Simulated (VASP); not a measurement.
# SiC (Moissanite 3C) (F-43m) in VASP: a series of runs

Aim: see how the results for SiC (Moissanite 3C) move with the level of theory and the settings. Levels: PBE, HF. Tasks: single point.

All numbers are computed with VASP 6.6.1; they aren't measurements. Logs are shortened: lines on timing, memory, paths and dates and some standing lists are left out, and cuts for length are marked.

**Experimental background.**

“Insight into the structural, elastic and electronic properties of a new orthorhombic 6O-SiC polytype”, 2020, pmc:7200658 quotes, for a bulk crystal of SiC: band gap 2.4 eV (indirect).

The results are compared with them further down.

**1. The cell of the first run**

The structure is cubic, space group F-43m (No. 216). Conventional cell: a = 4.380 Å, b = 4.380 Å, c = 4.380 Å, α = 90.00°, β = 90.00°, γ = 90.00°. Within 2.5 Å of Si (site symmetry -43m) lie 4 C at 1.90 Å. Within 2.5 Å of C (site symmetry -43m) lie 4 Si at 1.90 Å.

**2. Single point, PBE**

File INCAR:

```
ALGO = Normal
EDIFF = 1E-7
ENCUT = 520
GGA = PE
ISIF = 2
ISMEAR = 0
LASPH = True
LCHARG = False
LREAL = False
LUSENCCL = False
LWAVE = False
NBANDS = 11
NELM = 60
PREC = Accurate
SIGMA = 0.01
```

File KPOINTS:

```
k-points
0
Gamma
  6 6 6
```

File POSCAR:

```
SiC
1.0
    0.0000000000      2.1898800683      2.1898800683
    2.1898800683      0.0000000000      2.1898800683
    2.1898800683      2.1898800683      0.0000000000
Si C
1 1
Direct
    0.0000000000      0.0000000000      0.0000000000
    0.2500000000      0.2500000000      0.2500000000
```

Potentials or basis: VASP PAW PBE potentials, release 64 (Si, C).

The run is started by

```console
> cat potpaw_PBE.64/Si/POTCAR potpaw_PBE.64/C/POTCAR > POTCAR
> mpirun -np 1 vasp_std > vasp.out
```

OUTCAR:

```text
EDIFF = 1E-7
   ENCUT = 520
   GGA = PE
   ISIF = 2
   ISMEAR = 0
   LASPH = True
   LREAL = False
   NELM = 60
   PREC = Accurate

 ion  position               nearest neighbor table
   1  0.000  0.000  0.000-   2 1.90   2 1.90   2 1.90   2 1.90
   2  0.250  0.250  0.250-   1 1.90   1 1.90   1 1.90   1 1.90

  LATTYP: Found a face centered cubic cell.
 ALAT       =     4.3797601366

  Lattice vectors:

 A1 = (   0.0000000000,   2.1898800683,   2.1898800683)
 A2 = (   2.1898800683,   0.0000000000,   2.1898800683)
 A3 = (   2.1898800683,   2.1898800683,   0.0000000000)

Analysis of symmetry for initial positions (statically):
=====================================================================
 Subroutine PRICEL returns:
 Original cell was already a primitive cell.

 Routine SETGRP: Setting up the symmetry group for a
 face centered cubic supercell.

 Subroutine GETGRP returns: Found 24 space group operations
 (whereof 24 operations were pure point group operations)
 out of a pool of 48 trial point group operations.

The static configuration has the point symmetry T_d .

Analysis of symmetry for dynamics (positions and initial velocities):
=====================================================================
 Subroutine PRICEL returns:
 Original cell was already a primitive cell.

 Routine SETGRP: Setting up the symmetry group for a
 face centered cubic supercell.

 Subroutine GETGRP returns: Found 24 space group operations
 (whereof 24 operations were pure point group operations)
 out of a pool of 48 trial point group operations.

The dynamic configuration has the point symmetry T_d .

 Subroutine INISYM returns: Found 24 space group operations
 (whereof 24 operations are pure point group operations),
 and found     1 'primitive' translations

----------------------------------------------------------------------------------------

                                     Primitive cell

  volume of cell :      21.0035

  direct lattice vectors                    reciprocal lattice vectors
     0.000000000  2.189880068  2.189880068    -0.228323006  0.228323006  0.228323006
     2.189880068  0.000000000  2.189880068     0.228323006 -0.228323006  0.228323006
     2.189880068  2.189880068  0.000000000     0.228323006  0.228323006 -0.228323006

  length of vectors
     3.096958093  3.096958093  3.096958093     0.395467047  0.395467047  0.395467047

  position of ions in fractional coordinates (direct lattice)
     0.000000000  0.000000000  0.000000000
     0.250000000  0.250000000  0.250000000

  ion indices of the primitive-cell ions
   primitive index   ion index
                 1           1
                 2           2

----------------------------------------------------------------------------------------

 KPOINTS: k-points

Automatic generation of k-mesh.
 Grid dimensions read from file:
 generate k-points for:    6    6    6

 Generating k-lattice:

  Cartesian coordinates                     Fractional coordinates (reciprocal lattice)
    -0.038053834  0.038053834  0.038053834     0.166666667  0.000000000  0.000000000
     0.038053834 -0.038053834  0.038053834     0.000000000  0.166666667  0.000000000
     0.038053834  0.038053834 -0.038053834     0.000000000  0.000000000  0.166666667

  Length of vectors
     0.065911174  0.065911174  0.065911174

  Shift w.r.t. Gamma in fractional coordinates (k-lattice)
     0.000000000  0.000000000  0.000000000

 Subroutine IBZKPT returns following result:
 ===========================================

 Found     16 irreducible k-points:

 Following reciprocal coordinates:
            Coordinates               Weight
  0.000000  0.000000  0.000000      1.000000
  0.166667  0.000000  0.000000      8.000000
  0.333333  0.000000  0.000000      8.000000
  0.500000  0.000000  0.000000      4.000000
  0.166667  0.166667  0.000000      6.000000
  0.333333  0.166667  0.000000     24.000000
[... 8 lines left out ...]
 -0.333333  0.333333  0.166667     24.000000
 -0.333333  0.500000  0.166667     12.000000
   k-points           NKPTS =     16   k-points in BZ     NKDIM =     16   number of bands    NBANDS=     11
   number of dos      NEDOS =    301   number of ions     NIONS =      2
   total plane-waves  NPLWV =  13824
   dimension x,y,z NGX =    24 NGY =   24 NGZ =   24
   dimension x,y,z NGXF=    48 NGYF=   48 NGZF=   48
   ions per type =               1   1
   NGX,Y,Z   is equivalent  to a cutoff of  12.88, 12.88, 12.88 a.u.
   NGXF,Y,Z  is equivalent  to a cutoff of  25.77, 25.77, 25.77 a.u.
 SYSTEM =  unknown system
   PREC   = accura    normal or accurate (medium, high low for compatibility)
   ISTART =      0    job   : 0-new  1-cont  2-samecut
   ICHARG =      2    charge: 1-file 2-atom 10-const
   ISPIN  =      1    spin polarized calculation?
   LNONCOLLINEAR =      F non collinear calculations
   LSORBIT =      F    spin-orbit coupling
   LASPH  =      T    aspherical Exc in radial PAW
   ENCUT  =  520.0 eV  38.22 Ry    6.18 a.u.   5.76  5.76  5.76*2*pi/ulx,y,z
   NELM   =     60;   NELMIN=  2; NELMDL= -5     # of ELM steps
   EDIFF  = 0.1E-06   stopping-criterion for ELM
   LREAL  =      F    real-space projection
   EDIFFG = 0.1E-05   stopping-criterion for IOM
   NSW    =      0    number of steps for IOM
   IBRION =     -1    ionic relax: 0-MD 1-quasi-New 2-CG
   NFREE  =      0    steps in history (QN), initial steepest desc. (CG)
   ISIF   =      2    stress and relaxation
   ISYM   =      2    0-nonsym 1-usesym 2-fastsym
   POTIM  = 0.5000    time-step for ionic-motion
   TEBEG  =    0.0;   TEEND  =   0.0 temperature during run
   PSTRESS=    0.0 pullay stress
   NELECT =       8.0000    total number of electrons
   NUPDOWN=      -1.0000    fix difference up-down
   EMIN   =  10.00;   EMAX   =-10.00  energy-range for DOS
   EFERMI =   0.00;   METHOD = LEGACY
   ISMEAR =     0;   SIGMA  =   0.01  broadening in eV -4-tet -1-fermi 0-gaus
   EFERMI_NEDOS =   21; number of points for ismear=-14 and -15
   IALGO  =     38    algorithm
   IMIX   =      4    mixing-type and parameters
     AMIX     =   0.40;   BMIX     =  1.00
     AMIX_MAG =   1.60;   BMIX_MAG =  1.00
  volume/ion in A,a.u.               =      10.50        70.87
  Fermi-wavevector in a.u.,A,eV,Ry     =   1.186701  2.242539 19.160518  1.408258
  Thomas-Fermi vector in A             =   2.322868
   LORBIT       =      0    0 simple, 1 ext, 2 COOP (PROOUT), +10 PAW based schemes
   GGA     = PE    functional components
   LHFCALC =     F    Hartree Fock is set to
   AEXX    =    0.0000 exact exchange contribution
   IVDW    =     0    specifies the selected vdW correction
   LEPSILON=     F    determine dielectric tensor
   LRPA    =     F    only Hartree local field effects (RPA)
 non-spin polarized calculation
 Gauss-broadening in eV      SIGMA  =   0.01
  energy-cutoff  :      520.00
  volume of cell :       21.00
 maximum number of plane-waves:       588
   NGX = 11   NGY = 11   NGZ = 11

 number of electron       8.0000001 magnetization

 Free energy of the ion-electron system (eV)
  ---------------------------------------------------
  ext. energy  EPLUGINS =         0.00000000
  ---------------------------------------------------
  free energy    TOTEN  =       -15.05031197 eV

  energy without entropy =      -15.05031197  energy(sigma->0) =      -15.05031197

 E-fermi :   8.0732     XC(G=0): -11.2890

 val. band max:        7.9476524256   @ k =   0.0000   0.0000   0.0000
 cond. band min:       9.3123367432   @ k =   0.5000   0.5000   0.0000
 fundamental gap:      1.3646843176
 Fermi energy:         8.0731518181

 k-point     1 :       0.0000    0.0000    0.0000
  band No.  band energies     occupation
      1      -7.3421      2.00000
      2       7.9477      2.00000
      3       7.9477      2.00000
      4       7.9477      2.00000
      5      14.0054      0.00000
      6      15.1456      0.00000
      7      15.1456      0.00000
      8      15.1456      0.00000
      9      22.3608      0.00000
     10      22.3608      0.00000
     11      24.1923      0.00000

 k-point     2 :       0.1667    0.0000    0.0000
  band No.  band energies     occupation
      1      -6.8093      2.00000
      2       5.5858      2.00000
      3       7.6186      2.00000
      4       7.6186      2.00000
      5      14.1515      0.00000
      6      15.6621      0.00000
      7      15.6621      0.00000
      8      16.1602      0.00000
      9      20.8464      0.00000
     10      20.8464      0.00000
     11      23.4899      0.00000

 k-point     3 :       0.3333    0.0000    0.0000
  band No.  band energies     occupation
      1      -5.3025      2.00000
      2       1.8167      2.00000
      3       7.1064      2.00000
      4       7.1064      2.00000
      5      13.4972      0.00000
      6      15.5094      0.00000
      7      15.5094      0.00000
      8      17.7549      0.00000
      9      22.1154      0.00000
     10      22.1154      0.00000
     11      23.0515      0.00000

 k-point     4 :       0.5000    0.0000    0.0000
  band No.  band energies     occupation
      1      -3.8296      2.00000
      2      -0.5093      2.00000
      3       6.8985      2.00000
      4       6.8985      2.00000
      5      13.2430      0.00000
      6      15.1078      0.00000
      7      15.1078      0.00000
      8      17.9165      0.00000
      9      23.9655      0.00000
     10      25.0202      0.00000
     11      25.0202      0.00000
[... 127 lines left out ...]
 k-point    14 :       0.5000    0.3333    0.1667
  band No.  band energies     occupation
      1      -4.0360      2.00000
      2       2.0187      2.00000
      3       3.8856      2.00000
      4       5.5506      2.00000
      5      12.8119      0.00000
      6      15.6014      0.00000
      7      16.4046      0.00000
      8      19.4841      0.00000
      9      21.1129      0.00000
     10      24.5891      0.00000
     11      28.3352      0.00000

 k-point    15 :      -0.3333    0.3333    0.1667
  band No.  band energies     occupation
      1      -2.7598      2.00000
      2       0.6232      2.00000
      3       3.2751      2.00000
      4       4.8610      2.00000
      5      13.0409      0.00000
      6      15.7273      0.00000
      7      18.1083      0.00000
      8      19.1466      0.00000
      9      20.6828      0.00000
     10      24.2681      0.00000
     11      28.8616      0.00000

 k-point    16 :      -0.3333    0.5000    0.1667
  band No.  band energies     occupation
      1      -2.2287      2.00000
      2       0.6905      2.00000
      3       3.4931      2.00000
      4       3.6155      2.00000
      5      11.9208      0.00000
      6      14.9490      0.00000
      7      18.6465      0.00000
      8      20.0056      0.00000
      9      21.9499      0.00000
     10      25.5083      0.00000
     11      28.8238      0.00000

------------------------ aborting loop because EDIFF is reached ----------------------------------------

  FORCE on cell =-STRESS in cart. coord.  units (eV):
  Direction    XX          YY          ZZ          XY          YZ          ZX
  --------------------------------------------------------------------------------------
  -------------------------------------------------------------------------------------
  Total       -0.0022941     -0.0022941     -0.0022941      0.0000000      0.0000000      0.0000000
  in kB       -0.1749939     -0.1749939     -0.1749939      0.0000000      0.0000000      0.0000000
  external PRESSURE =      -0.1749939 kB  Pullay stress =       0.0000000 kB

 VOLUME and BASIS-vectors are now :
 -----------------------------------------------------------------------------
  energy-cutoff  :      520.00
  volume of cell :       21.00
      direct lattice vectors                 reciprocal lattice vectors
     0.000000000  2.189880068  2.189880068    -0.228323006  0.228323006  0.228323006
     2.189880068  0.000000000  2.189880068     0.228323006 -0.228323006  0.228323006
     2.189880068  2.189880068  0.000000000     0.228323006  0.228323006 -0.228323006

 POSITION                                       TOTAL-FORCE (eV/Angst)
 -----------------------------------------------------------------------------------
      0.00000      0.00000      0.00000        -0.000000     -0.000000     -0.000000
      1.09494      1.09494      1.09494         0.000000      0.000000      0.000000
 -----------------------------------------------------------------------------------
    total drift:                                0.000000      0.000000      0.000000

  FREE ENERGIE OF THE ION-ELECTRON SYSTEM (eV)
  ---------------------------------------------------
  free  energy   TOTEN  =       -15.0503119738 eV

  energy  without entropy=      -15.0503119738  energy(sigma->0) =      -15.05031197
```

Wall time 5.9 s (1 × NVIDIA H100 80GB with 1 thread of AMD EPYC 7R13 (Zen 3), shared host); peak memory 1.2 GiB.

What came out:

```yaml
Free_energy: -15.0503 eV
Pressure: 0.0 GPa
Band_gap_on_the_k_mesh: 1.36 eV, indirect (least direct gap 4.52 eV)
```

Levels at points of the mesh, in eV from the valence-band top:
```tsv
k point	band 1	band 2	band 3	band 4	band 5	band 6	band 7	band 8	band 9
(0.00, 0.00, 0.00)	-15.29	0.00	0.00	0.00	6.06	7.20	7.20	7.20	14.41
(0.50, 0.00, 0.00)	-11.78	-8.46	-1.05	-1.05	5.30	7.16	7.16	9.97	16.02
(0.50, 0.50, 0.00)	-10.34	-7.75	-3.16	-3.16	1.36	4.26	13.86	13.86	14.59
```

A k mesh can miss the band edges.

(Part 1 of 2 ends here.)
